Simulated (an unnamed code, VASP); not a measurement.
# AlRu: VASP beside the unnamed code

Wanted: the spread between two codes on one cell, functional and k mesh. The cell is taken from a series of runs on this material, whose earlier steps may have relaxed, scaled, displaced or heated it; both programs get it as it stands.

Program: the unnamed code. Level of theory: plane waves, with VASP 6.6.1 beside it; LDA. Results are calculated unless marked as measured.

## 1. Starting point

It takes space group R-3m (No. 166, trigonal). Conventional cell: a = 4.344 Å, b = 4.344 Å, c = 5.005 Å, α = 90.00°, β = 90.00°, γ = 120.00°. Nearest to Al lie 8 Ru at 2.50 to 2.64 Å. Ru has 8 Al at 2.50 to 2.64 Å nearest. Farther neighbours are not listed.

Coordinates:

```
Al Ru
1.0
     3.01102   -0.06076   -0.06076
    -0.06076    3.01102   -0.06076
    -0.06076   -0.06076    3.01102
Al Ru
1 1
Direct
  0.00000 0.00000 0.00000
  0.50000 0.50000 0.50000
```

## 2. VASP: zone-centre phonons, LDA

Second derivatives magnify differences that forces hide, and they need a tight electronic threshold.

Lines of VASP's logs that name or quote its potential files are left out.

The input, INCAR:

```
SYSTEM = AlRu
PREC = Accurate
ENCUT = 500
EDIFF = 1E-08
NELM = 120
ISMEAR = 1
SIGMA = 0.2
LREAL = .FALSE.
ALGO = Normal
GGA = PW92
NBANDS = 14
LASPH = .TRUE.
LORBIT = 11
LWAVE = .FALSE.
LCHARG = .FALSE.
ISIF = 2
IBRION = 8
GGA_COMPAT = .FALSE.
KPAR = 2
```

The input, POSCAR:

```
AlRu
1.0
    3.0110240598     -0.0607598366     -0.0607598366
   -0.0607598366      3.0110240598     -0.0607598366
   -0.0607598366     -0.0607598366      3.0110240598
Al Ru
1 1
Direct
    0.0000000000      0.0000000000      0.0000000000
    0.5000000000      0.5000000000      0.5000000000
```

The input, KPOINTS:

```
Automatic mesh
0
Gamma
16 16 16
0 0 0
```

The projector-augmented-wave data sets are Al and Ru_pv (LDA family, release 64).

Run with:

```bash
$ mpirun -np 2 vasp_std
```

Numbers of over 12 decimals in the logs are rounded to 6 here.

What it wrote:

```text
[banner, memory and clock lines left out]
running    2 mpi-ranks, on    1 nodes
 distrk:  each k-point on    1 cores,    2 groups
 distr:  one band on    1 cores,    1 groups

 POSCAR found type information on POSCAR AlRu
 POSCAR found :  2 types and       2 ions
|                                                                             |
|               ----> ADVICE to this user running VASP <----                  |
|                                                                             |
|     You enforced a specific xc type in the INCAR file but a different       |
|     [... a line on the potential file left out ...]
|     I HOPE YOU KNOW WHAT YOU ARE DOING!                                     |
|                                                                             |

 LDA part: xc-table for (Slater(with rela. corr.)+PW92), standard interpolation
 POSCAR, INCAR and KPOINTS ok, starting setup
 FFT: planning ... GRIDC
 FFT: planning ... GRID_SOFT
 FFT: planning ... GRID
 WAVECAR not read
 entering main loop
       N       E                     dE             d eps       ncg     rms          rms(c)
DAV:   1     0.110430609291E+03    0.11043E+03   -0.92565E+03 12036   0.109E+03
DAV:   2    -0.148538417301E+02   -0.12528E+03   -0.11965E+03 12894   0.313E+02
DAV:   3    -0.167195618989E+02   -0.18657E+01   -0.18530E+01 14232   0.405E+01
DAV:   4    -0.167343200539E+02   -0.14758E-01   -0.14755E-01 14986   0.360E+00
DAV:   5    -0.167345482689E+02   -0.22821E-03   -0.22820E-03 15018   0.371E-01    0.118E+01
DAV:   6    -0.161707283448E+02    0.56382E+00   -0.25944E+00 12090   0.183E+01    0.234E+00
DAV:   7    -0.160869541639E+02    0.83774E-01   -0.23810E-01 12168   0.572E+00    0.203E+00
DAV:   8    -0.160663395505E+02    0.20615E-01   -0.24052E-02 14424   0.122E+00    0.201E-01
DAV:   9    -0.160661451505E+02    0.19440E-03   -0.75627E-04 14846   0.177E-01    0.125E-01
DAV:  10    -0.160661196816E+02    0.25469E-04   -0.48332E-05 14382   0.842E-02    0.123E-02
DAV:  11    -0.160661183486E+02    0.13330E-05   -0.45667E-06 15076   0.262E-02    0.784E-03
DAV:  12    -0.160661182603E+02    0.88298E-07   -0.21726E-07 14994   0.503E-03    0.115E-03
DAV:  13    -0.160661182557E+02    0.46109E-08   -0.10375E-08 10874   0.124E-03
   1 F= -.16066118E+02 E0= -.16065772E+02  d E =-.103871E-02
 Linear response reoptimize wavefunctions to high precision
DAV:   1    -0.160661182557E+02    0.47294E-10   -0.79005E-10 11766   0.328E-04
 Linear response DOF=           2
 Linear response progress:
  Degree of freedom:   1/  2
       N       E                     dE             d eps       ncg     rms          rms(c)
RMM:   1    -0.652962914759E-02   -0.65296E-02    0.39618E-03 57813   0.108E+00
RMM:   2    -0.605104555640E-02    0.47858E-03   -0.40361E-04 45888   0.145E-01    0.609E-02
RMM:   3    -0.598965314215E-02    0.61392E-04   -0.17440E-04 45067   0.798E-02    0.287E-02
RMM:   4    -0.604978875086E-02   -0.60136E-04   -0.87705E-05 48210   0.532E-02    0.719E-03
RMM:   5    -0.605013851581E-02   -0.34976E-06   -0.27974E-06 46697   0.153E-02    0.191E-03
RMM:   6    -0.605329692262E-02   -0.31584E-05   -0.27170E-07 52415   0.423E-03    0.802E-04
RMM:   7    -0.605164925445E-02    0.16477E-05   -0.29751E-08 50671   0.125E-03    0.125E-04
RMM:   8    -0.605177718169E-02   -0.12793E-06   -0.40768E-09 53800   0.337E-04    0.905E-05
RMM:   9    -0.605186005348E-02   -0.82872E-07   -0.13844E-09 56275   0.112E-04    0.337E-05
RMM:  10    -0.605187497638E-02   -0.14923E-07   -0.80780E-10 57369   0.515E-05    0.561E-06
RMM:  11    -0.605188791289E-02   -0.12937E-07   -0.11883E-09 59597   0.345E-05    0.207E-06
RMM:  12    -0.605188790097E-02    0.11914E-10   -0.29846E-09 62967   0.278E-05    0.122E-06
 first order change of Fermi-energy  -0.18339E-03
 force on displaced ion       1 direction 1 :  -6.792  -1.484  -1.484
 Linear response progress:
  Degree of freedom:   2/  2
       N       E                     dE             d eps       ncg     rms          rms(c)
RMM:   1    -0.532435990766E+00   -0.53244E+00    0.42395E+00 31514   0.646E+01
RMM:   2    -0.642966250463E+00   -0.11053E+00   -0.12531E-01 45188   0.317E+00    0.154E-01
RMM:   3    -0.643306149361E+00   -0.33990E-03   -0.21703E-03 54323   0.371E-01    0.879E-02
RMM:   4    -0.642865384722E+00    0.44076E-03   -0.23463E-04 55170   0.140E-01    0.198E-02
RMM:   5    -0.642806439658E+00    0.58945E-04   -0.20268E-05 59236   0.369E-02    0.108E-02
RMM:   6    -0.642747863812E+00    0.58576E-04   -0.23942E-06 59155   0.120E-02    0.714E-04
RMM:   7    -0.642749608098E+00   -0.17443E-05   -0.52778E-07 62547   0.289E-03    0.471E-04
RMM:   8    -0.642751132195E+00   -0.15241E-05   -0.32216E-07 62149   0.117E-03    0.149E-04
RMM:   9    -0.642752272448E+00   -0.11403E-05   -0.23620E-07 64985   0.634E-04    0.592E-05
RMM:  10    -0.642753100564E+00   -0.82812E-06   -0.12649E-07 67530   0.415E-04    0.157E-05
RMM:  11    -0.642753271690E+00   -0.17113E-06   -0.84512E-08 66950   0.303E-04    0.677E-06
RMM:  12    -0.642753284057E+00   -0.12366E-07   -0.33419E-08 72931   0.251E-04    0.328E-06
RMM:  13    -0.642753268053E+00    0.16004E-07   -0.27344E-08 71423   0.225E-04    0.103E-06
RMM:  14    -0.642753257445E+00    0.10607E-07   -0.17619E-08 74259   0.208E-04    0.608E-07
RMM:  15    -0.642753258005E+00   -0.55986E-09   -0.17458E-08 70032   0.199E-04    0.722E-07
 first order change of Fermi-energy  -0.49659E-03
 force on displaced ion       2 direction 1 :  -6.801  -1.483  -1.483
 Linear response finished
```

OUTCAR, selected parts (step 2):

```text
ion  position               nearest neighbor table
   1  0.000  0.000  0.000-   2 2.50   2 2.50   2 2.64   2 2.64   2 2.64   2 2.64   2 2.64   2 2.64

  LATTYP: Found a trigonal (rhomboedric) cell.
 ALAT       =     3.0122498907
 COS(alpha) =    -0.0399185472

 Subroutine GETGRP returns: Found 12 space group operations
 (whereof 12 operations were pure point group operations)

The static configuration has the point symmetry D_3d.

 Found    417 irreducible k-points:

   k-points           NKPTS =    417   k-points in BZ     NKDIM =    417   number of bands    NBANDS=     14

   dimension x,y,z NGX =    24 NGY =   24 NGZ =   24
   dimension x,y,z NGXF=    48 NGYF=   48 NGZF=   48

   ENCUT  =  500.0 eV  36.75 Ry    6.06 a.u.   5.49  5.49  5.49*2*pi/ulx,y,z

   NELECT =      17.0000    total number of electrons

 k-points in reciprocal lattice and weights: Automatic mesh
   0.00000000  0.00000000  0.00000000       0.000
   0.06250000  0.00000000  0.00000000       0.001
   0.12500000  0.00000000  0.00000000       0.001
   0.18750000  0.00000000  0.00000000       0.001
   0.25000000  0.00000000  0.00000000       0.001
   0.31250000  0.00000000  0.00000000       0.001
   0.37500000  0.00000000  0.00000000       0.001
   0.43750000  0.00000000  0.00000000       0.001
   0.50000000  0.00000000  0.00000000       0.001
[...]
-0.43750000  0.50000000  0.43750000       0.001
   0.50000000  0.50000000  0.50000000       0.000

 average (electrostatic) potential at core
       1 -67.1599       2 -68.7017

  Total       -1.7795177     -1.7795177     -1.7795177      0.9228659      0.9228659      0.9228659
  in kB     -104.5702651   -104.5702651   -104.5702651     54.2306108     54.2306108     54.2306108
  external PRESSURE =    -104.5702651 kB  Pullay stress =       0.0000000 kB

  energy-cutoff  :      500.00
  volume of cell :       27.26
      direct lattice vectors                 reciprocal lattice vectors
     3.011024060 -0.060759837 -0.060759837     0.332389193  0.006845459  0.006845459
    -0.060759837  3.011024060 -0.060759837     0.006845459  0.332389193  0.006845459
    -0.060759837 -0.060759837  3.011024060     0.006845459  0.006845459  0.332389193

 POSITION                                       TOTAL-FORCE (eV/Angst)
 -----------------------------------------------------------------------------------
      0.00000      0.00000      0.00000        -0.000000      0.000000     -0.000000
      1.44475      1.44475      1.44475         0.000000     -0.000000      0.000000
 -----------------------------------------------------------------------------------
    total drift:                                0.000000     -0.000000     -0.000000

 Eigenvectors and eigenvalues of the dynamical matrix
 ----------------------------------------------------

   1 f  =   10.583881 THz    66.500485 2PiTHz  353.040265 cm-1    43.771395 meV
             X         Y         Z           dx          dy          dz
      0.000000  0.000000  0.000000     0.512897    0.512897    0.512897
      1.444752  1.444752  1.444752    -0.265085   -0.265085   -0.265085

   2 f  =    7.807012 THz    49.052902 2PiTHz  260.413884 cm-1    32.287192 meV
             X         Y         Z           dx          dy          dz
      0.000000  0.000000  0.000000     0.450574   -0.717466    0.266892
      1.444752  1.444752  1.444752    -0.233003    0.371019   -0.138017

   3 f  =    7.807012 THz    49.052902 2PiTHz  260.413884 cm-1    32.287192 meV
             X         Y         Z           dx          dy          dz
      0.000000  0.000000  0.000000    -0.568319   -0.106049    0.674368
      1.444752  1.444752  1.444752     0.293892    0.054840   -0.348732

   4 f/i=    0.001368 THz     0.008594 2PiTHz    0.045622 cm-1     0.005656 meV
             X         Y         Z           dx          dy          dz
      0.000000  0.000000  0.000000    -0.265085   -0.265085   -0.265085
      1.444752  1.444752  1.444752    -0.512897   -0.512897   -0.512897

   5 f/i=    0.002768 THz     0.017391 2PiTHz    0.092326 cm-1     0.011447 meV
             X         Y         Z           dx          dy          dz
      0.000000  0.000000  0.000000    -0.189860   -0.185181    0.375041
      1.444752  1.444752  1.444752    -0.367145   -0.358098    0.725242

   6 f/i=    0.002768 THz     0.017391 2PiTHz    0.092326 cm-1     0.011447 meV
             X         Y         Z           dx          dy          dz
      0.000000  0.000000  0.000000    -0.323444    0.326145   -0.002701
      1.444752  1.444752  1.444752    -0.625467    0.630690   -0.005223

 ELASTIC MODULI CONTR FROM IONIC RELAXATION (kBar)
 Direction    XX          YY          ZZ          XY          YZ          ZX
 --------------------------------------------------------------------------------
 XX           0.0000      0.0000      0.0000      0.0000      0.0000      0.0000
 YY           0.0000      0.0000      0.0000      0.0000      0.0000      0.0000
 ZZ           0.0000      0.0000      0.0000      0.0000      0.0000      0.0000
 XY           0.0000      0.0000      0.0000      0.0000      0.0000      0.0000
 YZ           0.0000      0.0000      0.0000      0.0000      0.0000      0.0000
 ZX           0.0000      0.0000      0.0000      0.0000      0.0000      0.0000
 --------------------------------------------------------------------------------
```

This run has no spin polarisation. Its electron count is odd, so without a moment it is a metal by construction.

## 3. The unnamed code: zone-centre phonons, LDA

The unnamed code runs on its PAW soft_1 files.

The same cell, functional (in two slightly different forms), mesh and smearing now go to the unnamed code, which takes its cutoff from its data sets.

The input, input.yaml:

```yaml
crystal:
  lattice:
    - [3.0110240598, -0.0607598366, -0.0607598366]
    - [-0.0607598366, 3.0110240598, -0.0607598366]
    - [-0.0607598366, -0.0607598366, 3.0110240598]
  atoms:
    - { symbol: Al, position: [0.0, 0.0, 0.0] }
    - { symbol: Ru, position: [0.5, 0.5, 0.5] }
kpoints:
  mp_grid: { grid: [16, 16, 16] }
hamiltonian:
  xc: lda
  pseudopotentials: { kind: paw, paw: { folder: soft_1 }, xc_functional: pbe }
scf:
  occupations: { method: methfessel_paxton, width: 0.2 }
output:
  eigenvalues: true
phonons:
  method: dfpt
```

Run with:

```bash
$ dft run input.yaml --threads 4 --pin off --max-ram 10240MiB --backend cpu --events-out ev --progress --plain --runs-dir out
```

What it wrote:

```text
Engine: dft, aarch64-unknown-linux-gnu
Pseudopotentials: kind: paw
Pseudopotential: Al, paw, valence charge 3, recommended cutoff 420 eV (normal), soft_1/Al.paw
Pseudopotential: Ru, paw, valence charge 16, recommended cutoff 420 eV (normal), soft_1/Ru.paw
Functional definition: SPW92
  exchange = slater_x
  correlation = pw_c
Crystal: 2 atoms, lattice volume = 27.265 Å³
Basis set: ecut = 420 eV, 521 PW (Γ), exchange–correlation on 48×48×48 points (8 copies of the dense FFT grid, shifted against one another)
Bands: 14, of which v1, the nominal top of the filled ones, is band 10 counted from 1 (9 counted from 0)
Symmetry: 12 space group operations
k-points: 1098 of 4096 (irreducible under 2 space group operations, time reversal used)
Non-local potential: Al, projectors of the file, l = 0: 2, l = 1: 2, l = 2: 1
Non-local potential: Ru, projectors of the file, l = 0: 3, l = 1: 2, l = 2: 2, l = 3: 1
PAW form: soft (Blöchl's): semilocal exchange-correlation on the pseudo side does not see the compensation charge
PAW frozen core: Al, regenerated for the run's functional, and the local potential with it (the file was generated under x = pbe(κ = 0.804, μ = 0.219515), c = pbe(β = 0.066725))
PAW frozen core: Ru, regenerated for the run's functional, and the local potential with it (the file was generated under x = pbe(κ = 0.804, μ = 0.219515), c = pbe(β = 0.066725))
PAW one-centre angular grid: Al, 110 points (default); XC on 64 Gauss nodes
PAW one-centre angular grid: Ru, 590 points (default); XC on 64 Gauss nodes
Initial density: superposition of atomic densities (chi_scale 0.1, normalization cell, long waves kept (reshape's long-wave potential 0.00 eV rms))
Initial wavefunctions: pseudopotential atomic-orbital guess
Functional: x = slater, c = lda
SCF iter   1: F=—  HF=-6273.426992 eV  |F-HF|=—  |Δ(HF+E_count)|=         —  Δρ=1.14e-1  dr2=4.28e0  ethr=3.10e-3  ⟨swp⟩=4.6  Hψ=73099  notcnv=0
preconditioner: auto → none  [metal: Δε(μ)=0.001 eV  Ē_g=8.586 eV  σ=0.200 eV  W_gap=0.01  n_scr=6 (ndim 8)  ℏωp=23.6 eV  f_vac=0.000  D(μ)=1.57/eV (n_scr^D=18)  sad-step TF]
SCF iter   2: F=—  HF=-6272.747845 eV  |F-HF|=—  |Δ(HF+E_count)|=   6.79e-1  S|Δr|=    0.00e0  Δρ=6.74e-2  dr2=1.56e0  ethr=3.10e-3  ⟨swp⟩=3.0  Hψ=35029  notcnv=0  defer=66
SCF iter   3: F=—  HF=-6272.388703 eV  |F-HF|=—  |Δ(HF+E_count)|=   3.59e-1  S|Δr|=    0.00e0  Δρ=4.18e-3  dr2=5.40e-3  ethr=3.10e-3  ⟨swp⟩=2.0  Hψ=25199  notcnv=0  defer=66
SCF iter   4: F=—  HF=-6272.387850 eV  |F-HF|=—  |Δ(HF+E_count)|=   8.53e-4  S|Δr|=    0.00e0  Δρ=5.87e-4  dr2=2.52e-5  ethr=2.84e-5  ⟨swp⟩=1.1  Hψ=24132  notcnv=0  defer=66
SCF iter   5: F=—  HF=-6272.387858 eV  |F-HF|=—  |Δ(HF+E_count)|=   8.10e-6  S|Δr|=    0.00e0  Δρ=1.77e-4  dr2=4.61e-6  ethr=1.33e-7  ⟨swp⟩=2.0  Hψ=25377  notcnv=0  defer=66
SCF iter   6: F=—  HF=-6272.387857 eV  |F-HF|=—  |Δ(HF+E_count)|=   1.64e-6  S|Δr|=    0.00e0  Δρ=2.33e-5  dr2=4.45e-8  ethr=2.43e-8  ⟨swp⟩=2.3  Hψ=24959  notcnv=0  defer=66
SCF iter   7: F=—  HF=-6272.387858 eV  |F-HF|=—  |Δ(HF+E_count)|=   9.87e-7  S|Δr|=    0.00e0  Δρ=4.60e-6  dr2=4.01e-9  ethr=2.34e-10  ⟨swp⟩=2.4  Hψ=25446  notcnv=0  defer=66
SCF iter   8: F=—  HF=-6272.387858 eV  |F-HF|=—  |Δ(HF+E_count)|=   1.35e-9  S|Δr|=    0.00e0  Δρ=3.96e-7  dr2=1.77e-11  ethr=2.11e-11  ⟨swp⟩=2.1  Hψ=23697  notcnv=0  defer=66
SCF iter   9: F=-6272.387858 eV  HF=-6272.387858 eV  |F-HF|=1.82e-12  |Δ(HF+E_count)|=  9.09e-12  S|Δr|=    0.00e0  Δρ=3.10e-8  dr2=1.24e-13  ethr=1.00e-12  ⟨swp⟩=5.3  Hψ=58119  notcnv=0
SCF 1 converged in 9 iterations: F = -6272.387858 eV  dr2 = 1.24e-13
  greatest PAW one-centre occupation: 1.000 electrons in one spin orbital (limit 2), on the Ru atom at site 1 (counted from 0), in its partial waves of l = 0
DFPT response loops at Γ: preconditioner auto → Kerker (q_TF=auto, 2.569 Å⁻¹) (partly filled bands, converged f_vac=0.000); β = 1.00, the filter's whole step (`scf.mixing.beta` (0.50) is not read by the response loops under this deck's `scf.mixing.preconditioner`; to damp them name `kerker` or `kerker_dos`, under which they read `scf.mixing.beta`, and type it under 1.00, their step now; both keys bind the ground state too); Broyden in place of MSR1
SCF converged after 9 iterations
Stability not checked: this state was not tested for a lower state beside it, because cold or Methfessel-Paxton smearing, or corrected tetrahedra, fill the levels in a way that the test cannot read (fill_not_monotonic; see scf.lower_state_search)
Free energy (F): -6272.387858 eV
Harris-Foulkes:  -6272.387858 eV  (|F-HF|=1.82e-12)
Internal energy: -6272.386844 eV  (E = F + TS)
E sigma→0 (E₀):  -6272.387604 eV
Entropy (-TS):   -0.001014 eV (-0.507 meV/atom)
Fermi energy:    15.378103 eV
--- Per-component energies (eV) ---
  E_band       = -132.522951
  E_kinetic    = 487.271704
  E_local      = -1835.140988  (includes V_loc(G=0)·N_el)
  E_nonlocal   = 431.595922
  E_hartree    = 662.547339
  E_xc         = -207.823752
  E_vxc        = -245.794372  (∫ρ·V_xc dr)
  E_paw        = -3828.816407  (= ΣΔE_a)
  E_vpaw       = -295.550464  (= ΣTr[D̂ρ^β])
  E_aug_tail   = 0.000555  (compensation charges beyond the density's cutoff)
  E_ewald      = -1982.648618
  E_core_change = 0.627401  (= ΣΔE_core)
  E_smearing   = -0.001014  (= −TS)
  E_closure    = 0.000000  (closes the sum)
  Σ components = -6272.387858   (vs F -6272.387858, Δ=0.00e0)
--- Band table (eV; the first three rows and the last of 1098) ---
  k-point 0: bands = [... 6 lower, 11.8888, 15.3270, 15.6170, 15.6170, 21.2595, 21.3678, 21.3678, 26.3076]
  k-point 1: bands = [... 6 lower, 11.9142, 15.2603, 15.5292, 15.5979, 20.9503, 21.4625, 21.5076, 26.1414]
  k-point 2: bands = [... 6 lower, 11.9874, 15.0450, 15.2966, 15.5899, 20.1111, 21.8920, 21.8965, 25.6943]
  k-point 1097: bands = [... 6 lower, 10.9774, 16.9050, 16.9050, 17.6151, 19.1350, 19.1350, 20.2727, 23.5447]
--- Phonons (Γ-DFPT): 2 representative perturbations + reference, on 1098 of 4096 k-points (Σ response iterations 6) ---
  k mesh reduced under 2 symmetry operations, with k and −k counted as one. Each operation leaves every solved perturbation unchanged. A smaller set is not used because it would not reduce the number of displacements times k-points to solve
  ASR residual: 4.826e-5 → 0.000e0 eV/Å²; symmetrization residual: 1.694e-6 eV/Å²
  ASR residual per site (eV/Å²): 9.31e-6 4.83e-5
  Γ frequencies (cm⁻¹): 0.00 0.00 0.00 258.52 258.52 350.42
  non-analytic LO–TO correction: not included (Born effective charges unavailable; polar crystals: no LO–TO splitting at Γ)
```

Wall time 22 s (4 threads of Arm Neoverse V2, shared host); peak memory 1.3 GiB.

In the SCF lines HF is the Harris–Foulkes energy and dr2 the Hartree energy of the density residual, in eV; the loop may stop once dr2 is under the threshold and the program's other checks hold. Hψ counts applications of the Hamiltonian.

## 4. Differences

Known differences besides the potentials themselves: the data sets hold 19 valence electrons in the unnamed code (on its PAW soft_1 files) and 17 in VASP; the cutoff is 420 eV in the unnamed code and 500 eV in VASP; VASP's log shows a relativistic correction to its local exchange, the unnamed code's none. Total energies have different zeros and are not compared.

Both answers:

| quantity | unnamed code | VASP | difference |
| --- | --- | --- | --- |
| optical mode 1 to 2 (cm⁻¹) | 258.5 | 260.4 | -0.73 % |
| optical mode 3 (cm⁻¹) | 350.4 | 353.0 | -0.74 % |

Modes are paired by rising frequency, not by their patterns, so a pair may set unlike modes beside each other; they are those without the splitting of longitudinal modes.

## 5. Outcome

* r.m.s. difference of the optical zone-centre modes, each program's sorted by frequency (zone-centre phonons, LDA): 2.2 cm⁻¹
* difference in optical mode 3 (zone-centre phonons, LDA): -0.7 %

In words: The r.m.s. difference of the optical zone-centre modes, each program's sorted by frequency is 2.2 cm⁻¹ (zone-centre phonons, LDA). The data sets hold unlike numbers of valence electrons (19 in the unnamed code and 17 in VASP), so part of the differences may come from the potentials. Among the rows given in per cent, the largest difference of the zone-centre phonons, LDA pair is in optical mode 3, -0.7 %. Such differences can come from data sets, numerical settings and the points named under the comparisons, not from the functional's error against experiment.

[Lines on the potential files, build, host, timing and source positions are cut from VASP's logs without a mark.]

[Logs are printed without paths, hosts, clocks, repeated set-up lines and the standing remarks that a program may print on its own settings, such as how far it seeks lower states.]

[Hosts, paths, dates, database ids (printed as entryN), source tags and the programs' standing remarks are cut or masked in the printed files.]

[VASP runs that did not converge can be left out without a line of their own.]
